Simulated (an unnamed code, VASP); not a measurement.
# Cross-check of GeSb4Te7 between VASP and the unnamed code, part 2 of 2

Aim: how closely do two programs agree when they are given the same cell, functional and k mesh? The cell is taken from a series of runs on this material, whose earlier steps may have relaxed, scaled, displaced or heated it; both programs get it as it stands.

VASP 6.6.1 and the unnamed code.

So far. Step 2 (VASP: single point, PBE, pair 1): The run ends at a pressure of 5.29 GPa, with forces up to 0.026 eV/Å.

### Step 6. VASP: single point, PBE, pair 2

Level of this step: PBE; plane waves and PAW (Ge_d, Sb, Te) (VASP).

A single point takes one fixed geometry, so differences don't come from the geometry; what else differs is listed under the comparison. The cell compared in this pair holds 361.78 Å³, against 347.31 Å³ for the pair before.

INCAR reads:

```
SYSTEM = GeSb4Te7
PREC = Accurate
ENCUT = 500
EDIFF = 1E-06
NELM = 120
ISMEAR = -1
SIGMA = 0.02
LREAL = .FALSE.
ALGO = Normal
GGA = PE
NBANDS = 50
LORBIT = 11
LWAVE = .FALSE.
LCHARG = .FALSE.
ISIF = 2
LASPH = .TRUE.
GGA_COMPAT = .FALSE.
KPAR = 2
```

POSCAR reads:

```
GeSb4Te7
1.0
    4.1177282480      0.0000000000      0.0000000000
   -2.0588641240      3.5660572687      0.0000000000
    0.0000000000      0.0000000000     24.6377784500
Ge Sb Te
1 4 7
Direct
    0.0000000000      0.0000000000      0.5000000000
    0.6666666667      0.3333333333      0.9167843835
    0.3333333333      0.6666666667      0.3457130263
    0.3333333333      0.6666666667      0.0832156165
    0.6666666667      0.3333333333      0.6542869737
    0.3333333333      0.6666666667      0.8440991962
    0.6666666667      0.3333333333      0.1559008038
    0.0000000000      0.0000000000      0.7265398007
    0.6666666667      0.3333333333      0.4298974018
    0.3333333333      0.6666666667      0.5701025982
    0.0000000000      0.0000000000      0.0000000000
    0.0000000000      0.0000000000      0.2734601993
```

KPOINTS reads:

```
Automatic mesh
0
Gamma
6 6 2
0 0 0
```

PAW data sets: Ge_d, Sb and Te (PBE family, release 64).

Command:

```sh
$ mpirun -np 2 vasp_std
```

Numbers of over 12 decimals in the logs are rounded to 6 here.

The program printed:

```text
[... set-up lines as in an earlier step ...]
 entering main loop
       N       E                     dE             d eps       ncg     rms          rms(c)
DAV:   1     0.561244567215E+03    0.56124E+03   -0.26625E+04  1540   0.151E+03
DAV:   2     0.410344064533E+02   -0.52021E+03   -0.49888E+03  1576   0.339E+02
DAV:   3    -0.389799412409E+02   -0.80014E+02   -0.76135E+02  1670   0.117E+02
DAV:   4    -0.441646406418E+02   -0.51847E+01   -0.50417E+01  1712   0.332E+01
[...]
DAV:  20    -0.440987476821E+02    0.11525E-04   -0.71026E-06  1452   0.725E-03    0.992E-02
DAV:  21    -0.440987414702E+02    0.62119E-05   -0.67647E-06  1528   0.718E-03    0.707E-02
DAV:  22    -0.440987419472E+02   -0.47698E-06   -0.50096E-07   772   0.271E-03
   1 F= -.44098742E+02 E0= -.44098173E+02  d E =-.113757E-02
```

OUTCAR, selected parts (step 6):

```text
  Total        9.9776107      9.9776107      3.5116113     -0.0000000      0.0000000      0.0000000
  in kB       44.1864993     44.1864993     15.5513996     -0.0000000      0.0000000      0.0000000
  external PRESSURE =      34.6414661 kB  Pullay stress =       0.0000000 kB

 POSITION                                       TOTAL-FORCE (eV/Angst)
 -----------------------------------------------------------------------------------
      0.00000      0.00000     12.31889         0.000000     -0.000000      0.000000
      2.05886      1.18869     22.58753        -0.000000      0.000000      0.032913
     -0.00000      2.37737      8.51760        -0.000000     -0.000000      0.019973
     -0.00000      2.37737      2.05025         0.000000     -0.000000     -0.032913
      2.05886      1.18869     16.12018        -0.000000     -0.000000     -0.019973
     -0.00000      2.37737     20.79673         0.000000      0.000000     -0.029199
      2.05886      1.18869      3.84105         0.000000     -0.000000      0.029199
      0.00000      0.00000     17.90033         0.000000     -0.000000      0.028057
      2.05886      1.18869     10.59172         0.000000      0.000000     -0.002046
     -0.00000      2.37737     14.04606        -0.000000     -0.000000      0.002046
      0.00000      0.00000      0.00000         0.000000     -0.000000      0.000000
      0.00000      0.00000      6.73745         0.000000     -0.000000     -0.028057
 -----------------------------------------------------------------------------------
    total drift:                                0.000000     -0.000000     -0.000000

  FREE ENERGIE OF THE ION-ELECTRON SYSTEM (eV)
  ---------------------------------------------------
  free  energy   TOTEN  =       -44.0987419472 eV

  energy  without entropy=      -44.0976043812  energy(sigma->0) =      -44.09817316

[... 1 part as in an earlier step ...]

[... 2 further parts left out ...]
[key lines of the parts left out:]
E-fermi :   7.0621
```

The run ends at a pressure of 3.46 GPa, with forces up to 0.033 eV/Å.

### Step 7. The unnamed code: single point, PBE, pair 2

The same cell, functional, mesh and smearing now go to the unnamed code, which takes its cutoff from its data sets.

The cell is taken from a series of runs on this material, whose earlier steps may have relaxed, scaled, displaced or heated it; both programs get it as it stands.

input.yaml reads:

```yaml
crystal:
  lattice:
    - [4.117728248, 0.0, 0.0]
    - [-2.058864124, 3.5660572687, 0.0]
    - [0.0, 0.0, 24.63777845]
  atoms:
    - { symbol: Ge, position: [0.0, 0.0, 0.5] }
    - { symbol: Sb, position: [0.6666666667, 0.3333333333, 0.9167843835] }
    - { symbol: Sb, position: [0.3333333333, 0.6666666667, 0.3457130263] }
    - { symbol: Sb, position: [0.3333333333, 0.6666666667, 0.0832156165] }
    - { symbol: Sb, position: [0.6666666667, 0.3333333333, 0.6542869737] }
    - { symbol: Te, position: [0.3333333333, 0.6666666667, 0.8440991962] }
    - { symbol: Te, position: [0.6666666667, 0.3333333333, 0.1559008038] }
    - { symbol: Te, position: [0.0, 0.0, 0.7265398007] }
    - { symbol: Te, position: [0.6666666667, 0.3333333333, 0.4298974018] }
    - { symbol: Te, position: [0.3333333333, 0.6666666667, 0.5701025982] }
    - { symbol: Te, position: [0.0, 0.0, 0.0] }
    - { symbol: Te, position: [0.0, 0.0, 0.2734601993] }
kpoints:
  mp_grid: { grid: [6, 6, 2] }
  band_path:
    path:
      - [0.0, 0.0, 0.0]
      - [0.5, 0.0, 0.0]
      - [0.33333333, 0.33333333, 0.0]
      - [0.0, 0.0, 0.5]
      - [0.5, 0.0, 0.5]
      - [0.33333333, 0.33333333, 0.5]
    npoints: 1
hamiltonian:
  xc: pbe
  pseudopotentials: { kind: paw, paw: { folder: soft_1 } }
scf:
  occupations: { method: fermi_dirac, width: 0.02 }
  n_extra_bands: 8
output:
  eigenvalues: true
  forces: true
  stress: true
```

Command:

```sh
$ dft run input.yaml --threads 2 --pin off --max-ram 92160MiB --backend cuda --events-out ev --progress --plain --runs-dir out --devices 1 --max-vram 13GiB
```

The program printed:

```text
[...]
GPUs: using 1 of 1 available (devices: 1).
[...]
GPU FFT provider: cuFFT
GPU libraries: cuBLAS 13.8.2, cuFFT 12.4.0, cuSOLVER 12.3.4
Crystal: 12 atoms, lattice volume = 361.782 Å³
Basis set: ecut = 420 eV, 6983 PW (Γ), exchange–correlation on 60×60×360 points (8 copies of the dense FFT grid, shifted against one another)
[...]
k-point 0: bands = [... 89 lower, 9.0801, 9.0801, 10.0618, 10.2468, 10.7295, 10.7295, 10.7986, 10.7986, ... 4 higher]
  k-point 1: bands = [... 89 lower, 9.1067, 9.4512, 9.8253, 10.4483, 10.6490, 10.6490, 10.7485, 10.9339, ... 4 higher]
  k-point 2: bands = [... 89 lower, 9.1703, 9.4246, 9.4794, 9.9852, 10.7983, 10.9683, 11.1196, 11.1899, ... 4 higher]
  k-point 13: bands = [... 89 lower, 8.1416, 8.9982, 8.9982, 9.0470, 10.4402, 10.7238, 10.7238, 11.7484, ... 4 higher]
[key lines of the parts left out:]
SCF converged after 14 iterations
Free energy (F): -79094.677043 eV
Fermi energy:    10.138823 eV
P = ⅓ Tr σ = 3.4935 GPa (34.935 kbar)
```

Wall time 11 s (1 × NVIDIA H100 80GB HBM3 (shared by up to 6 runs) with 2 threads of AMD EPYC 7R13 (Zen 3), shared host); peak memory 1.1 GiB.

### Step 8. Differences

What differs besides the data sets and the points named for the pairs above, as far as they apply: the data sets hold 186 valence electrons in the unnamed code (on its PAW soft_1 files) and 76 in VASP. Total energies have different zeros and are not compared.

Both answers:

| quantity | unnamed code | VASP | difference |
| --- | --- | --- | --- |
| pressure (GPa) | 3.49 | 3.46 | +0.03 |

The largest component of a force difference here is 29 meV/Å. VASP's last cycles still show a density residual of 7e-03, so its state may not be settled.

### Step 9. VASP: single point, PBE, pair 3

A single point takes one fixed geometry, so differences don't come from the geometry; what else differs is listed under the comparison. The cell compared in this pair holds 380.90 Å³, against 361.78 Å³ for the pair before.

Edit INCAR of step 6 so:

```diff
@@ -17,2 +17,3 @@
 GGA_COMPAT = .FALSE.
+EFERMI = MIDGAP
 KPAR = 2
```

POSCAR reads:

```
GeSb4Te7
1.0
    4.2464072558      0.0000000000      0.0000000000
   -2.1232036279      3.6774965583      0.0000000000
    0.0000000000      0.0000000000     24.3914006655
Ge Sb Te
1 4 7
Direct
    0.0000000000      0.0000000000      0.5000000000
    0.6666666667      0.3333333333      0.9176796714
    0.3333333333      0.6666666667      0.3468463696
    0.3333333333      0.6666666667      0.0823203286
    0.6666666667      0.3333333333      0.6531536304
    0.3333333333      0.6666666667      0.8464580293
    0.6666666667      0.3333333333      0.1535419707
    0.0000000000      0.0000000000      0.7239757683
    0.6666666667      0.3333333333      0.4302565413
    0.3333333333      0.6666666667      0.5697434587
    0.0000000000      0.0000000000      0.0000000000
    0.0000000000      0.0000000000      0.2760242317
```

KPOINTS is that of step 6.

Command:

```sh
$ mpirun -np 2 vasp_std
```

The program printed:

```text
[... set-up lines as in an earlier step ...]
 entering main loop
       N       E                     dE             d eps       ncg     rms          rms(c)
DAV:   1     0.547598612547E+03    0.54760E+03   -0.26535E+04  1510   0.149E+03
DAV:   2     0.400588262772E+02   -0.50754E+03   -0.48519E+03  1552   0.316E+02
DAV:   3    -0.393664857287E+02   -0.79425E+02   -0.75372E+02  1670   0.118E+02
DAV:   4    -0.445728808631E+02   -0.52064E+01   -0.50607E+01  1682   0.337E+01
[...]
DAV:  15    -0.444992441205E+02    0.43911E-05   -0.19870E-05  1716   0.182E-02    0.706E-03
DAV:  16    -0.444992454013E+02   -0.12809E-05   -0.69002E-06  1648   0.767E-03    0.961E-03
DAV:  17    -0.444992449738E+02    0.42755E-06   -0.50609E-07   876   0.344E-03
   1 F= -.44499245E+02 E0= -.44499241E+02  d E =-.695599E-05
```

OUTCAR, selected parts (step 9):

```text
  Total        3.7548785      3.7548785      1.6488878      0.0000000      0.0000000      0.0000000
  in kB       15.7941340     15.7941340      6.9357118      0.0000000      0.0000000      0.0000000
  external PRESSURE =      12.8413266 kB  Pullay stress =       0.0000000 kB

 POSITION                                       TOTAL-FORCE (eV/Angst)
 -----------------------------------------------------------------------------------
      0.00000      0.00000     12.19570        -0.000000      0.000000      0.000000
      2.12320      1.22583     22.38349         0.000000      0.000000      0.024835
     -0.00000      2.45166      8.46007        -0.000000      0.000000      0.022060
     -0.00000      2.45166      2.00791        -0.000000      0.000000     -0.024835
      2.12320      1.22583     15.93133         0.000000      0.000000     -0.022060
     -0.00000      2.45166     20.64630        -0.000000     -0.000000     -0.011923
      2.12320      1.22583      3.74510         0.000000      0.000000      0.011923
      0.00000      0.00000     17.65878        -0.000000      0.000000      0.009878
      2.12320      1.22583     10.49456        -0.000000      0.000000     -0.010802
     -0.00000      2.45166     13.89684         0.000000      0.000000      0.010802
      0.00000      0.00000      0.00000        -0.000000      0.000000      0.000000
      0.00000      0.00000      6.73262         0.000000     -0.000000     -0.009878
 -----------------------------------------------------------------------------------
    total drift:                                0.000000     -0.000000      0.000000

  FREE ENERGIE OF THE ION-ELECTRON SYSTEM (eV)
  ---------------------------------------------------
  free  energy   TOTEN  =       -44.4992449738 eV

  energy  without entropy=      -44.4992380178  energy(sigma->0) =      -44.49924150

[... 1 part as in an earlier step ...]

[... 2 further parts left out ...]
[key lines of the parts left out:]
E-fermi :   6.5404
```

The run ends at a pressure of 1.28 GPa, with forces up to 0.025 eV/Å.

### Step 10. The unnamed code: single point, PBE, pair 3

The same cell, functional, mesh and smearing now go to the unnamed code, which takes its cutoff from its data sets.

The cell is taken from a series of runs on this material, whose earlier steps may have relaxed, scaled, displaced or heated it; both programs get it as it stands.

input.yaml, the sections that differ from step 7:

```yaml
crystal:
  lattice:
    - [4.2464072558, 0.0, 0.0]
    - [-2.1232036279, 3.6774965583, 0.0]
    - [0.0, 0.0, 24.3914006655]
  atoms:
    - { symbol: Ge, position: [0.0, 0.0, 0.5] }
    - { symbol: Sb, position: [0.6666666667, 0.3333333333, 0.9176796714] }
    - { symbol: Sb, position: [0.3333333333, 0.6666666667, 0.3468463696] }
    - { symbol: Sb, position: [0.3333333333, 0.6666666667, 0.0823203286] }
    - { symbol: Sb, position: [0.6666666667, 0.3333333333, 0.6531536304] }
    - { symbol: Te, position: [0.3333333333, 0.6666666667, 0.8464580293] }
    - { symbol: Te, position: [0.6666666667, 0.3333333333, 0.1535419707] }
    - { symbol: Te, position: [0.0, 0.0, 0.7239757683] }
    - { symbol: Te, position: [0.6666666667, 0.3333333333, 0.4302565413] }
    - { symbol: Te, position: [0.3333333333, 0.6666666667, 0.5697434587] }
    - { symbol: Te, position: [0.0, 0.0, 0.0] }
    - { symbol: Te, position: [0.0, 0.0, 0.2760242317] }
output:
  eigenvalues: true
  forces: true
  stress: true
  write_density: true
  write_potential: true
  elf: true
  volumetric_format: npy
# kpoints, hamiltonian, scf: as in step 7
```

Command:

```sh
$ dft run input.yaml --threads 2 --pin off --max-ram 92160MiB --backend cuda --events-out ev --progress --plain --runs-dir out --devices 1 --max-vram 13GiB
```

The program printed:

```text
[...]
GPUs: using 1 of 1 available (devices: 1).
[...]
GPU FFT provider: cuFFT
GPU libraries: cuBLAS 13.8.2, cuFFT 12.4.0, cuSOLVER 12.3.4
Crystal: 12 atoms, lattice volume = 380.900 Å³
Basis set: ecut = 420 eV, 7407 PW (Γ), exchange–correlation on 60×60×360 points (8 copies of the dense FFT grid, shifted against one another)
[...]
k-point 0: bands = [... 89 lower, 8.1236, 8.1236, 8.9869, 9.1867, 9.7902, 9.7902, 9.8029, 9.8210, ... 4 higher]
  k-point 1: bands = [... 89 lower, 8.1480, 8.3526, 8.8680, 9.3210, 9.6225, 9.7204, 9.7204, 9.9551, ... 4 higher]
  k-point 2: bands = [... 89 lower, 8.2634, 8.5445, 8.6822, 9.0532, 9.8904, 10.0834, 10.2407, 10.3018, ... 4 higher]
  k-point 13: bands = [... 89 lower, 7.6268, 8.3846, 8.3846, 8.4039, 9.9437, 10.1873, 10.1873, 11.0736, ... 4 higher]
[key lines of the parts left out:]
SCF converged after 11 iterations
Free energy (F): -79095.082776 eV
Fermi energy:    9.468819 eV
P = ⅓ Tr σ = 1.3054 GPa (13.054 kbar)
```

Wall time 12 s (1 × NVIDIA H100 80GB HBM3 (shared by up to 6 runs) with 2 threads of AMD EPYC 7R13 (Zen 3), shared host); peak memory 1.2 GiB.

### Step 11. Differences

What differs besides the data sets and the points named for the pairs above, as far as they apply: the data sets hold 186 valence electrons in the unnamed code (on its PAW soft_1 files) and 76 in VASP. Total energies have different zeros and are not compared.

Both answers:

| quantity | unnamed code | VASP | difference |
| --- | --- | --- | --- |
| pressure (GPa) | 1.31 | 1.28 | +0.02 |
| gap on the k mesh (eV) | 0.302 | 0.296 | +0.006 |

The largest component of a force difference here is 25 meV/Å. A gap on the mesh is an upper bound, since the band edges may lie between its points.

### Step 12. Summary of results

```json
{
  "r.m.s. force difference (single point, PBE, pair 1)": "12 meV/Å",
  "r.m.s. force difference (single point, PBE, pair 2)": "12 meV/Å",
  "difference in gap on the k mesh (single point, PBE, pair 3)": "0.0059 eV",
  "r.m.s. force difference (single point, PBE, pair 3)": "10 meV/Å"
}
```

The r.m.s. force difference is 12 meV/Å (single point, PBE, pair 1), at about the 12 meV/Å picked in this series as the mark of a large difference. The data sets hold unlike numbers of valence electrons (186 in the unnamed code and 76 in VASP), so part of the differences may come from the potentials. Single point, PBE, pair 1, VASP with the data sets Ge, Sb and Te_sv_GW and a cutoff of 600 eV: r.m.s. force difference goes from 12 to 7.5 meV/Å; the difference in pressure goes from 0.050 to 0.57 GPa. What causes the difference of the single point, PBE, pair 2 pair stays open here. 1 further pair of this series is not shown here. How closely two codes agree says nothing of how well the functional describes the real material.

[Lines on the potential files, build, host, timing and source positions are cut from VASP's logs without a mark.]

[Logs are printed without paths, hosts, clocks, repeated set-up lines and the standing remarks that a program may print on its own settings, such as how far it seeks lower states.]

[Hosts, paths, dates, database ids (printed as entryN), source tags and the programs' standing remarks are cut or masked in the printed files.]

[VASP runs that did not converge can be left out without a line of their own.]
